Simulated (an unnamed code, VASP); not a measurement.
# Cross-check of HfS2 between VASP and the unnamed code, part 2 of 2

Aim: how closely do two programs agree when they are given the same cell, functional and k mesh? The cell is taken from a series of runs on this material, whose earlier steps may have relaxed, scaled, displaced or heated it; both programs get it as it stands.

VASP 6.6.1 and the unnamed code.

So far: Starting point; VASP: zone-centre phonons, PBEsol with D3(BJ).

### Step 3. The unnamed code: zone-centre phonons, PBEsol with D3(BJ)

Level of this step: the unnamed code beside VASP: Kohn-Sham DFT, plane waves, PBEsol with D3(BJ) (unnamed code).

The unnamed code runs on its PAW soft_1 files.

The same cell, functional and mesh now go to the unnamed code, which takes its cutoff from its data sets.

input.yaml

```yaml
crystal:
  lattice:
    - [3.5728520069, 0.0, 0.0]
    - [-1.7864260034, 3.0941806019, 0.0]
    - [0.0, 0.0, 5.7179741593]
  atoms:
    - { symbol: S, position: [0.6666666667, 0.3333333333, 0.7455348275] }
    - { symbol: S, position: [0.3333333333, 0.6666666667, 0.2544651725] }
    - { symbol: Hf, position: [0.0, 0.0, 0.0] }
kpoints:
  mp_grid: { grid: [15, 15, 8] }
hamiltonian:
  xc: pbesol
  dispersion: d3bj
  pseudopotentials: { kind: paw, paw: { folder: soft_1 }, xc_functional: pbe }
scf:
  occupations: { method: fixed }
output:
  eigenvalues: true
phonons:
  method: dfpt
  dielectric: true
  rigid_motions: translations
```

The run is started by

```
$ dft run input.yaml --threads 4 --pin off --max-ram 10240MiB --backend cpu --events-out ev --progress --plain --runs-dir out
```

Numbers of over 12 decimals in the logs are rounded to 6 here.

The program printed:

```text
Engine: dft, x86_64-unknown-linux-gnu
Pseudopotentials: kind: paw
Pseudopotential: S, paw, valence charge 6, recommended cutoff 420 eV (normal), soft_1/S.paw
Pseudopotential: Hf, paw, valence charge 26, recommended cutoff 420 eV (normal), soft_1/Hf.paw
Functional definition: PBEsol
  exchange = pbesol_x
  correlation = pbesol_c
Crystal: 3 atoms, lattice volume = 63.212 Å³
Basis set: ecut = 420 eV, 1237 PW (Γ), exchange–correlation on 48×48×80 points (8 copies of the dense FFT grid, shifted against one another)
Bands: 23, of which v1, the nominal top of the filled ones, is band 19 counted from 1 (18 counted from 0)
Symmetry: 12 space group operations
k-points: 488 of 1800 (irreducible under 2 space group operations, time reversal used)
Non-local potential: S, projectors of the file, l = 0: 2, l = 1: 2, l = 2: 1
Non-local potential: Hf, projectors of the file, l = 0: 3, l = 1: 2, l = 2: 2, l = 3: 3
PAW form: soft (Blöchl's): semilocal exchange-correlation on the pseudo side does not see the compensation charge
PAW frozen core: S, regenerated for the run's functional, and the local potential with it (the file was generated under x = pbe(κ = 0.804, μ = 0.219515), c = pbe(β = 0.066725))
PAW frozen core: Hf, regenerated for the run's functional, and the local potential with it (the file was generated under x = pbe(κ = 0.804, μ = 0.219515), c = pbe(β = 0.066725))
PAW one-centre angular grid: S, 110 points (default); XC on 64 Gauss nodes
PAW one-centre angular grid: Hf, 590 points (default); XC on 64 Gauss nodes
Initial density: superposition of atomic densities (chi_scale 0.1, normalization cell, long waves kept (reshape's long-wave potential 0.06 eV rms))
Initial wavefunctions: pseudopotential atomic-orbital guess
Functional: x = pbesol(κ = 0.804, μ = 0.123457), c = pbesol(β = 0.046)
SCF iter   1: F=—  HF=-17376.192914 eV  |F-HF|=—  |Δ(HF+E_count)|=         —  Δρ=6.66e-2  dr2=8.86e0  ethr=3.10e-3  ⟨swp⟩=4.7  Hψ=44363  notcnv=0  defer=908
preconditioner: auto → Resta (q_TF=auto, 2.506 Å⁻¹)  ε∞=5.3  [insulator: Δε(μ)=0.045 eV  Ē_g=12.390 eV  n_scr=22 (ndim 8)  ℏωp=25.6 eV  f_vac=0.012  ε∞_Penn≈5.3]
SCF iter   2: F=—  HF=-17374.534519 eV  |F-HF|=—  |Δ(HF+E_count)|=    1.66e0  Δρ=2.41e-2  dr2=6.31e-1  ethr=3.10e-3  ⟨swp⟩=3.2  Hψ=27134  notcnv=0  defer=867
SCF iter   3: F=—  HF=-17374.343278 eV  |F-HF|=—  |Δ(HF+E_count)|=   1.91e-1  Δρ=1.24e-2  dr2=1.43e-1  ethr=1.66e-3  ⟨swp⟩=2.0  Hψ=19475  notcnv=0  defer=955
SCF iter   4: F=—  HF=-17374.309519 eV  |F-HF|=—  |Δ(HF+E_count)|=   3.38e-2  Δρ=5.85e-3  dr2=2.30e-2  ethr=3.77e-4  ⟨swp⟩=2.0  Hψ=21516  notcnv=0  defer=952
SCF iter   5: F=—  HF=-17374.308095 eV  |F-HF|=—  |Δ(HF+E_count)|=   1.42e-3  Δρ=1.95e-3  dr2=2.38e-3  ethr=6.05e-5  ⟨swp⟩=2.0  Hψ=19326  notcnv=0  defer=971
SCF iter   6: F=—  HF=-17374.308753 eV  |F-HF|=—  |Δ(HF+E_count)|=   6.58e-4  Δρ=4.12e-4  dr2=1.37e-4  ethr=6.26e-6  ⟨swp⟩=2.1  Hψ=18873  notcnv=0  defer=971
SCF iter   7: F=—  HF=-17374.308919 eV  |F-HF|=—  |Δ(HF+E_count)|=   1.66e-4  Δρ=1.08e-4  dr2=1.40e-5  ethr=3.60e-7  ⟨swp⟩=2.0  Hψ=20519  notcnv=0  defer=638
SCF iter   8: F=—  HF=-17374.308930 eV  |F-HF|=—  |Δ(HF+E_count)|=   1.05e-5  Δρ=2.76e-5  dr2=5.21e-7  ethr=3.69e-8  ⟨swp⟩=2.0  Hψ=18538  notcnv=0  defer=259
SCF iter   9: F=—  HF=-17374.308931 eV  |F-HF|=—  |Δ(HF+E_count)|=   9.56e-7  Δρ=8.16e-6  dr2=5.69e-8  ethr=1.37e-9  ⟨swp⟩=2.0  Hψ=19464  notcnv=0  defer=61
SCF iter  10: F=—  HF=-17374.308931 eV  |F-HF|=—  |Δ(HF+E_count)|=   6.90e-8  Δρ=1.92e-6  dr2=3.26e-9  ethr=1.50e-10  ⟨swp⟩=2.0  Hψ=18931  notcnv=0  defer=61
SCF iter  11: F=—  HF=-17374.308931 eV  |F-HF|=—  |Δ(HF+E_count)|=   3.89e-9  Δρ=4.65e-7  dr2=2.38e-10  ethr=8.58e-12  ⟨swp⟩=2.0  Hψ=18566  notcnv=0  defer=61
SCF iter  12: F=-17374.308931 eV  HF=-17374.308931 eV  |F-HF|=0.00e0  |Δ(HF+E_count)|=  6.18e-11  Δρ=1.03e-7  dr2=7.15e-12  ethr=1.00e-12  ⟨swp⟩=11.3  Hψ=78022  notcnv=0
SCF 1 converged in 12 iterations: F = -17374.308931 eV  dr2 = 7.15e-12
  greatest PAW one-centre occupation: 0.998 electrons in one spin orbital (limit 2), on the Hf atom at site 2 (counted from 0), in its partial waves of l = 0
NSCF: frozen V_eff on 4 k-points
DFPT response loops at Γ: preconditioner auto → Resta (q_TF=auto, 2.506 Å⁻¹)  ε∞=9.3 (no band partly filled); β = 1.00, the filter's whole step (`scf.mixing.beta` (0.50) is not read by the response loops at its default; to damp them type it under 1.00, their step now; it binds the ground state too); Broyden in place of MSR1
── the response to a field inside a basis, on 16×16×8 k-points: an SCF that follows is theirs, and a resumed run solves both again ──
Bands: 20, of which v1, the nominal top of the filled ones, is band 19 counted from 1 (18 counted from 0)
k-points: 544 of 2048 (irreducible under 4 space group operations)
Initial density: handed on by an earlier stage of this run
Initial wavefunctions: pseudopotential atomic-orbital guess (no wavefunctions were taken with the density)
Eigensolver: Dense (544 Hₖ)
SCF iter   1: F=—  HF=-17374.304700 eV  |F-HF|=—  |Δ(HF+E_count)|=         —  Δρ=9.82e-5  dr2=8.87e-7  ethr=1.00e-1
preconditioner: auto → Resta (q_TF=auto, 2.506 Å⁻¹)  ε∞=7.6  [insulator: Δε(μ)=0.761 eV  Ē_g=9.930 eV  n_scr=22 (ndim 8)  ℏωp=25.6 eV  f_vac=0.032  ε∞_Penn≈7.6]
SCF iter   2: F=—  HF=-17374.304700 eV  |F-HF|=—  |Δ(HF+E_count)|=   7.60e-7  Δρ=6.93e-5  dr2=1.39e-6  ethr=2.33e-9
SCF iter   3: F=—  HF=-17374.304700 eV  |F-HF|=—  |Δ(HF+E_count)|=   1.00e-7  Δρ=3.41e-5  dr2=1.90e-7  ethr=2.33e-9
SCF iter   4: F=-17374.304700 eV  HF=-17374.304700 eV  |F-HF|=1.75e-8  |Δ(HF+E_count)|=   1.13e-7  Δρ=1.36e-5  dr2=3.55e-8  ethr=5.00e-10
SCF 1 converged in 4 iterations: F = -17374.304700 eV  dr2 = 3.55e-8
DFPT response loops at Γ: preconditioner auto → Resta (q_TF=auto, 2.506 Å⁻¹)  ε∞=8.9 (no band partly filled); β = 1.00, the filter's whole step (`scf.mixing.beta` (0.50) is not read by the response loops at its default; to damp them type it under 1.00, their step now; it binds the ground state too); Broyden in place of MSR1
SCF converged after 12 iterations
Free energy (F): -17374.308931 eV
Harris-Foulkes:  -17374.308931 eV  (|F-HF|=0.00e0)
Internal energy: -17374.308931 eV  (E = F + TS)
E sigma→0 (E₀):  -17374.308931 eV
Fermi energy:    9.406925 eV
--- Per-component energies (eV) ---
  E_band       = -200.501016
  E_kinetic    = 617.914011
  E_local      = -9221.576291  (includes V_loc(G=0)·N_el)
  E_nonlocal   = 137.333585
  E_hartree    = 4383.994282
  E_xc         = -440.567613
  E_vxc        = -419.716142  (∫ρ·V_xc dr)
  E_paw        = -8761.620749  (= ΣΔE_a)
  E_vpaw       = -82.444789  (= ΣTr[D̂ρ^β])
  E_aug_tail   = 0.000090  (compensation charges beyond the density's cutoff)
  E_ewald      = -4090.190945
  E_disp       = -0.970256  (pairwise vdW)
  E_core_change = 1.374955  (= ΣΔE_core)
  E_smearing   = -0.000000  (= −TS)
  E_closure    = -0.000000  (closes the sum)
  Σ components = -17374.308931   (vs F -17374.308931, Δ=0.00e0)
--- Band table (eV; the first three rows and the last of 488) ---
  k-point 0: bands = [... 15 lower, 6.4179, 9.2434, 9.2434, 9.4069, 11.1677, 11.1677, 11.6845, 14.5374]
  k-point 1: bands = [... 15 lower, 6.4264, 9.0743, 9.2132, 9.2132, 11.1585, 11.1585, 11.7967, 14.6184]
  k-point 2: bands = [... 15 lower, 6.4474, 8.3401, 9.1413, 9.1413, 11.1360, 11.1360, 11.9519, 14.8245]
  k-point 487: bands = [... 15 lower, 6.1707, 6.6346, 6.9876, 7.8603, 11.5771, 12.2849, 13.4884, 14.5115]
--- Phonons (Γ-DFPT): 4 representative perturbations + reference, on 488 of 1800 k-points (Σ response iterations 16) ---
  k mesh reduced under 2 symmetry operations, with k and −k counted as one. Each operation leaves every solved perturbation unchanged. A smaller set is not considered because the run solves the response to a homogeneous field
  ASR residual: 7.197e-5 → 0.000e0 eV/Å²; symmetrization residual: 4.665e-5 eV/Å²
  pairwise dispersion correction: d3bj (s6 = 1.0, s8 = 2.9491, a1 = 0.4466, a2_bohr = 6.1742), with the weights of each atom's references fixed at the reference crystal's, and the forces and stress that the weights' published response gives there kept as a pressure on the atom's counted neighbours (hamiltonian.dispersion)
  ASR residual per site (eV/Å²): 7.20e-5 7.20e-5 6.92e-5
  Γ frequencies (cm⁻¹): 0.00 0.00 0.00 154.80 154.80 259.93 259.93 307.35 331.32
  ε∞ (high-frequency dielectric tensor):
       11.591913    -0.000000     0.000000
        0.000000    11.591913    -0.000000
        0.000000    -0.000000     6.408624
  ε⁰ (static dielectric tensor: ions relaxed, cell fixed):
       43.391626     0.000000     0.000000
        0.000000    43.391626    -0.000000
        0.000000    -0.000000     7.153415
  ε⁰ − ε∞ (ionic part):
       31.799713     0.000000     0.000000
        0.000000    31.799713    -0.000000
        0.000000    -0.000000     0.744791
  softest optical mode at Γ: 154.80 cm⁻¹; the repairs (sum rule, projections) moved no ω² at Γ by more than (2.04 cm⁻¹)²
  Born effective charges Z* (e; rows j = field, columns β = displacement):
    site 0:
        -3.39784   -0.00000   -0.00000
        -0.00000   -3.39784    0.00000
        -0.00000    0.00000   -1.03242
    site 1:
        -3.39784   -0.00000   -0.00000
        -0.00000   -3.39784    0.00000
        -0.00000    0.00000   -1.03242
    site 2:
         6.79568    0.00000    0.00000
         0.00000    6.79568   -0.00000
         0.00000   -0.00000    2.06484
  Z* charge neutrality: 7.936e-4 e pre-enforcement
  solved inside a basis spanned on kpoints, on 16×16×8 k-points, its susceptibility summed on 20×20×10: ε∞ is read to err by 3.8e-2, Z* by 2.9e-2 e (field_mesh: kpoints solves on kpoints); Z* is corrected for what the basis lacks
  optical modes at Γ without the LO–TO term, one row a degenerate level:
      ω (cm⁻¹)  modes    IR ((D/Å)²/amu)
        154.80      2            45.1713
        259.93      2             0.0000
        307.35      1             2.0852
        331.32      1             0.0000
  optical modes at Γ + LO–TO along q̂ = [1.0000, 0.0000, 0.0000]:
      ω (cm⁻¹)  modes    IR ((D/Å)²/amu)
        154.80      1            22.5856
        259.93      2             0.0000
[...]
optical modes at Γ + LO–TO along q̂ = [0.0000, 1.0000, 0.0000]:
      ω (cm⁻¹)  modes    IR ((D/Å)²/amu)
[...]
259.93      2             0.0000
        299.51      1            22.5856
        307.35      1             2.0852
        331.32      1             0.0000
  optical modes at Γ + LO–TO along q̂ = [0.0000, 0.0000, 1.0000]:
      ω (cm⁻¹)  modes    IR ((D/Å)²/amu)
        154.80      2            45.1713
        259.93      2             0.0000
        324.72      1             2.0852
        331.32      1             0.0000
```

Wall time 2.5 min (4 threads of Intel Xeon Platinum 8375C at 2.90GHz (Ice Lake), shared host); peak memory 2.9 GiB.

In the SCF lines HF is the Harris–Foulkes energy and dr2 the Hartree energy of the density residual, in eV; the loop may stop once dr2 is under the threshold and the program's other checks hold. Hψ counts applications of the Hamiltonian.

### Step 4. Comparison

Known differences besides the potentials themselves: fixed occupations in the unnamed code, narrow Gaussian smearing in VASP; the data sets hold 38 valence electrons in the unnamed code (on its PAW soft_1 files) and 22 in VASP; the cutoff is 420 eV in the unnamed code and 500 eV in VASP; the unnamed code makes its cores anew for this functional, VASP keeps those of its PBE data sets; the unnamed code takes the dispersion share of the force constants at frozen C6 weights, VASP differentiates the full forces; VASP uses finite displacements, the unnamed code perturbation theory. Total energies have different zeros and are not compared.

Compared:

```csv
quantity,unnamed code,VASP,difference
optical mode 1 to 2 (cm⁻¹),154.8,154.0,+0.49 %
optical mode 3 to 4 (cm⁻¹),259.9,259.5,+0.16 %
optical mode 5 (cm⁻¹),307.4,308.3,-0.32 %
optical mode 6 (cm⁻¹),331.3,332.0,-0.20 %
```

Modes are paired by rising frequency, not by their patterns, so a pair may set unlike modes beside each other; they are those without the splitting of longitudinal modes.

### Step 5. Summary of results

| Property | Result |
| --- | --- |
| r.m.s. difference of the optical zone-centre modes, each program's sorted by frequency (zone-centre phonons, PBEsol with D3(BJ)) | 0.70 cm⁻¹ |

The r.m.s. difference of the optical zone-centre modes, each program's sorted by frequency is 0.70 cm⁻¹ (zone-centre phonons, PBEsol with D3(BJ)). The data sets hold unlike numbers of valence electrons (38 in the unnamed code and 22 in VASP), so part of the differences may come from the potentials. Such differences can come from data sets, numerical settings and the points named under the comparisons, not from the functional's error against experiment.

[Lines on the potential files, build, host, timing and source positions are cut from VASP's logs without a mark.]

[Logs are printed without paths, hosts, clocks, repeated set-up lines and the standing remarks that a program may print on its own settings, such as how far it seeks lower states.]

[Hosts, paths, dates, database ids (printed as entryN), source tags and the programs' standing remarks are cut or masked in the printed files.]

[VASP runs that did not converge can be left out without a line of their own.]
